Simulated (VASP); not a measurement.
# RbBr (Fm-3m) in VASP: single point with BLYP

Aim: the single point of RbBr with BLYP.

Everything below comes from runs of VASP 6.6.1. Logs are shortened: lines on timing, memory, paths and dates and some standing lists are left out, and cuts for length are marked.

## (1) The structure

The structure is cubic, space group Fm-3m (No. 225). The conventional cell has a = 6.854 Å, b = 6.854 Å, c = 6.854 Å, α = 90.00°, β = 90.00°, γ = 90.00°. Rb (site symmetry m-3m) is surrounded by 6 Br at 3.43 Å. Br (site symmetry m-3m) is surrounded by 6 Rb at 3.43 Å.

## (2) Single point, BLYP

The input, INCAR:

```
SYSTEM = RbBr
AGGAC = 1.0 ; AGGAX = 1.0
ALDAC = 0.0 ; ALDAX = 1.0
ALGO = Normal ; EDIFF = 1E-6
ENCUT = 520 ; GGA = B5
ISIF = 2 ; ISMEAR = 0
LASPH = .True. ; LCHARG = .False.
LREAL = .False. ; LWAVE = .False.
NBANDS = 15 ; NELM = 100
PREC = Accurate ; SIGMA = 0.02
```

The input, KPOINTS:

```
k-points
0
Gamma
  6 6 6
  0 0 0
```

The input, POSCAR:

```
RbBr
1.0
    0.0000000000      3.4270000000      3.4270000000
    3.4270000000      0.0000000000      3.4270000000
    3.4270000000      3.4270000000      0.0000000000
Rb Br
1 1
Direct
    0.0000000000      0.0000000000      0.0000000000
    0.5000000000      0.5000000000      0.5000000000
```

Potentials or basis: VASP PAW PBE potentials, release 64 (Rb_sv, Br).

Started as:

```sh
cat potpaw_PBE.64/Rb_sv/POTCAR potpaw_PBE.64/Br/POTCAR > POTCAR
mpirun -np 1 vasp_std > vasp.out
```

OUTCAR:

```text
SYSTEM = RbBr
   EDIFF = 1E-6
   ENCUT = 520
   GGA = B5
   ISIF = 2
   ISMEAR = 0
   LASPH = .True.
   LREAL = .False.
   NELM = 100
   PREC = Accurate

 ion  position               nearest neighbor table
   1  0.000  0.000  0.000-   2 3.43   2 3.43   2 3.43   2 3.43   2 3.43   2 3.43
   2  0.500  0.500  0.500-   1 3.43   1 3.43   1 3.43   1 3.43   1 3.43   1 3.43

  LATTYP: Found a face centered cubic cell.
 ALAT       =     6.8540000000

  Lattice vectors:

 A1 = (   0.0000000000,   3.4270000000,   3.4270000000)
 A2 = (   3.4270000000,   0.0000000000,   3.4270000000)
 A3 = (   3.4270000000,   3.4270000000,   0.0000000000)

Analysis of symmetry for initial positions (statically):
=====================================================================
 Subroutine PRICEL returns:
 Original cell was already a primitive cell.

 Routine SETGRP: Setting up the symmetry group for a
 face centered cubic supercell.

 Subroutine GETGRP returns: Found 48 space group operations
 (whereof 48 operations were pure point group operations)
 out of a pool of 48 trial point group operations.

The static configuration has the point symmetry O_h .

Analysis of symmetry for dynamics (positions and initial velocities):
=====================================================================
 Subroutine PRICEL returns:
 Original cell was already a primitive cell.

 Routine SETGRP: Setting up the symmetry group for a
 face centered cubic supercell.

 Subroutine GETGRP returns: Found 48 space group operations
 (whereof 48 operations were pure point group operations)
 out of a pool of 48 trial point group operations.

The dynamic configuration has the point symmetry O_h .

 Subroutine INISYM returns: Found 48 space group operations
 (whereof 48 operations are pure point group operations),
 and found     1 'primitive' translations

----------------------------------------------------------------------------------------

                                     Primitive cell

  volume of cell :      80.4956

  direct lattice vectors                    reciprocal lattice vectors
     0.000000000  3.427000000  3.427000000    -0.145900204  0.145900204  0.145900204
     3.427000000  0.000000000  3.427000000     0.145900204 -0.145900204  0.145900204
     3.427000000  3.427000000  0.000000000     0.145900204  0.145900204 -0.145900204

  length of vectors
[... 82 lines left out ...]
   TEBEG  =    0.0;   TEEND  =   0.0 temperature during run
   PSTRESS=    0.0 pullay stress
   NELECT =      16.0000    total number of electrons
   NUPDOWN=      -1.0000    fix difference up-down
   EMIN   =  10.00;   EMAX   =-10.00  energy-range for DOS
   EFERMI =   0.00;   METHOD = LEGACY
   ISMEAR =     0;   SIGMA  =   0.02  broadening in eV -4-tet -1-fermi 0-gaus
   EFERMI_NEDOS =   21; number of points for ismear=-14 and -15
   IALGO  =     38    algorithm
   IMIX   =      4    mixing-type and parameters
     AMIX     =   0.40;   BMIX     =  1.00
     AMIX_MAG =   1.60;   BMIX_MAG =  1.00
  volume/ion in A,a.u.               =      40.25       271.61
  Fermi-wavevector in a.u.,A,eV,Ry     =   0.955412  1.805467 12.419564  0.912812
  Thomas-Fermi vector in A             =   2.084247
   LORBIT       =      0    0 simple, 1 ext, 2 COOP (PROOUT), +10 PAW based schemes
   GGA     = B5    functional components
   LHFCALC =     F    Hartree Fock is set to
   AEXX    =    0.0000 exact exchange contribution
   IVDW    =     0    specifies the selected vdW correction
   LEPSILON=     F    determine dielectric tensor
   LRPA    =     F    only Hartree local field effects (RPA)
 non-spin polarized calculation
 Gauss-broadening in eV      SIGMA  =   0.02
  energy-cutoff  :      520.00
  volume of cell :       80.50
 maximum number of plane-waves:      2200
   NGX = 17   NGY = 17   NGZ = 17

 number of electron      15.9999999 magnetization

 Free energy of the ion-electron system (eV)
  ---------------------------------------------------
  ext. energy  EPLUGINS =         0.00000000
  ---------------------------------------------------
  free energy    TOTEN  =        -5.66167626 eV

  energy without entropy =       -5.66167626  energy(sigma->0) =       -5.66167626

 E-fermi :  -1.3586     XC(G=0):  -6.9299

 val. band max:       -1.4428899298   @ k =   0.0000   0.0000   0.0000
 cond. band min:       2.9273196459   @ k =   0.0000   0.0000   0.0000
 fundamental gap:      4.3702095757
 Fermi energy:        -1.3585837456

 k-point     1 :       0.0000    0.0000    0.0000
  band No.  band energies     occupation
      1     -25.8488      2.00000
      2     -13.6358      2.00000
      3      -9.9681      2.00000
      4      -9.9681      2.00000
      5      -9.9681      2.00000
      6      -1.4429      2.00000
      7      -1.4429      2.00000
      8      -1.4429      2.00000
      9       2.9273      0.00000
     10       5.7808      0.00000
     11       5.7808      0.00000
     12       5.7808      0.00000
     13       6.6824      0.00000
     14       6.6824      0.00000
[... 257 lines left out ...]
      2     -13.6041      2.00000
      3     -10.1234      2.00000
      4     -10.0682      2.00000
      5      -9.9724      2.00000
      6      -1.8576      2.00000
      7      -1.8542      2.00000
      8      -1.7034      2.00000
      9       4.8775      0.00000
     10       6.3685      0.00000
     11       6.5728      0.00000
     12       7.4334      0.00000
     13       8.4903      0.00000
     14       9.2937      0.00000
     15       9.8632      0.00000

------------------------ aborting loop because EDIFF is reached ----------------------------------------

  FORCE on cell =-STRESS in cart. coord.  units (eV):
  Direction    XX          YY          ZZ          XY          YZ          ZX
  --------------------------------------------------------------------------------------
  -------------------------------------------------------------------------------------
  Total        0.9452990      0.9452990      0.9452990      0.0000000      0.0000000      0.0000000
  in kB       18.8151402     18.8151402     18.8151402      0.0000000      0.0000000      0.0000000
  external PRESSURE =      18.8151402 kB  Pullay stress =       0.0000000 kB

 VOLUME and BASIS-vectors are now :
 -----------------------------------------------------------------------------
  energy-cutoff  :      520.00
  volume of cell :       80.50
      direct lattice vectors                 reciprocal lattice vectors
     0.000000000  3.427000000  3.427000000    -0.145900204  0.145900204  0.145900204
     3.427000000  0.000000000  3.427000000     0.145900204 -0.145900204  0.145900204
     3.427000000  3.427000000  0.000000000     0.145900204  0.145900204 -0.145900204

 POSITION                                       TOTAL-FORCE (eV/Angst)
 -----------------------------------------------------------------------------------
      0.00000      0.00000      0.00000        -0.000000     -0.000000      0.000000
      3.42700      3.42700      3.42700         0.000000      0.000000     -0.000000
 -----------------------------------------------------------------------------------
    total drift:                                0.000000      0.000000      0.000000

  FREE ENERGIE OF THE ION-ELECTRON SYSTEM (eV)
  ---------------------------------------------------
  free  energy   TOTEN  =        -5.6616762632 eV

  energy  without entropy=       -5.6616762632  energy(sigma->0) =       -5.66167626
```

stdout:

```text
POSCAR found type information on POSCAR RbBr
 POSCAR found :  2 types and       2 ions
 scaLAPACK will be used
 -----------------------------------------------------------------------------
|                                                                             |
|                                                                             |
|     You enforced a specific xc type in the INCAR file but a different       |
|     I HOPE YOU KNOW WHAT YOU ARE DOING!                                     |
|                                                                             |
 -----------------------------------------------------------------------------

 LDA part: xc-table for (Slater(with rela. corr.)+VWN5), standard interpolation
 POSCAR, INCAR and KPOINTS ok, starting setup
 FFT: planning ... GRIDC
 FFT: planning ... GRID_SOFT
 FFT: planning ... GRID
 WAVECAR not read
 entering main loop
```

It took 26 s on 1 thread of Intel Xeon Platinum 8488C (Sapphire Rapids), shared host; peak memory 0.2 GiB.

What came out:

| Quantity | Value |
| --- | --- |
| Free energy | -5.6617 eV |
| Pressure | 1.9 GPa |
| Band gap on the k mesh | 4.37 eV, direct |

Caveat: the PAW data sets were made with another functional, which shifts forces and pressure a little.
